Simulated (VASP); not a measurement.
Wanted: the native input for a VASP 6.6.1 run.

```
Task                   : single point
Functional             : PBEsol
Potentials or basis    : VASP PAW PBE potentials, release 64 (Ti_sv, Re)
Cutoff                 : 520 eV
k mesh                 : 13 × 13 × 13
Occupations            : fermi-dirac, width 0.05 eV
Spin                   : no spin polarisation
Dipole correction      : no
Further INCAR settings : ALGO = Normal; EDIFF = 1e-06; NBANDS = 16
```

The structure of TiRe lies in POSCAR:

```
TiRe
1.0
    3.1180000000     -0.0311800000     -0.0311800000
   -0.0311800000      3.1180000000     -0.0311800000
   -0.0311800000     -0.0311800000      3.1180000000
Ti Re
1 1
Direct
    0.5000000000      0.5000000000      0.5000000000
    0.0000000000      0.0000000000      0.0000000000
```

This cell differs from its parent crystal: equal xy, yz and zx shear strains of -2 %.

These files were run (other wordings do the same):

INCAR

```
SYSTEM = TiRe
ALGO = Normal
EDIFF = 1E-6
ENCUT = 520
GGA = PS
ISIF = 2
ISMEAR = -1
LASPH = .True.
LCHARG = .False.
LREAL = .False.
LWAVE = .False.
NBANDS = 16
NELM = 100
PREC = Accurate
SIGMA = 0.05
```

KPOINTS

```
k-points
0
Gamma
  13 13 13
  0 0 0
```

Potentials or basis: VASP PAW PBE potentials, release 64 (Ti_sv, Re).

Run with:

```console
$ cat potpaw_PBE.64/Ti_sv/POTCAR potpaw_PBE.64/Re/POTCAR > POTCAR
$ mpirun -np 1 vasp_std > vasp.out
```

It gave:

```yaml
Pressure: -7.7 GPa
Band_gap_on_the_k_mesh: zero (an odd number of electrons rules out a gap without spin polarisation)
```

Caveat: the cell differs from its parent crystal (equal xy, yz and zx shear strains of -2 %); the cell stands under tension; the PAW data sets were made with another functional, which shifts forces and pressure a little; spin-orbit coupling is left out, which moves the levels of the heavy elements.

It took 99 s on 1 thread of Intel Xeon 8259CL, with other jobs on the host, peak memory 0.24 GiB.
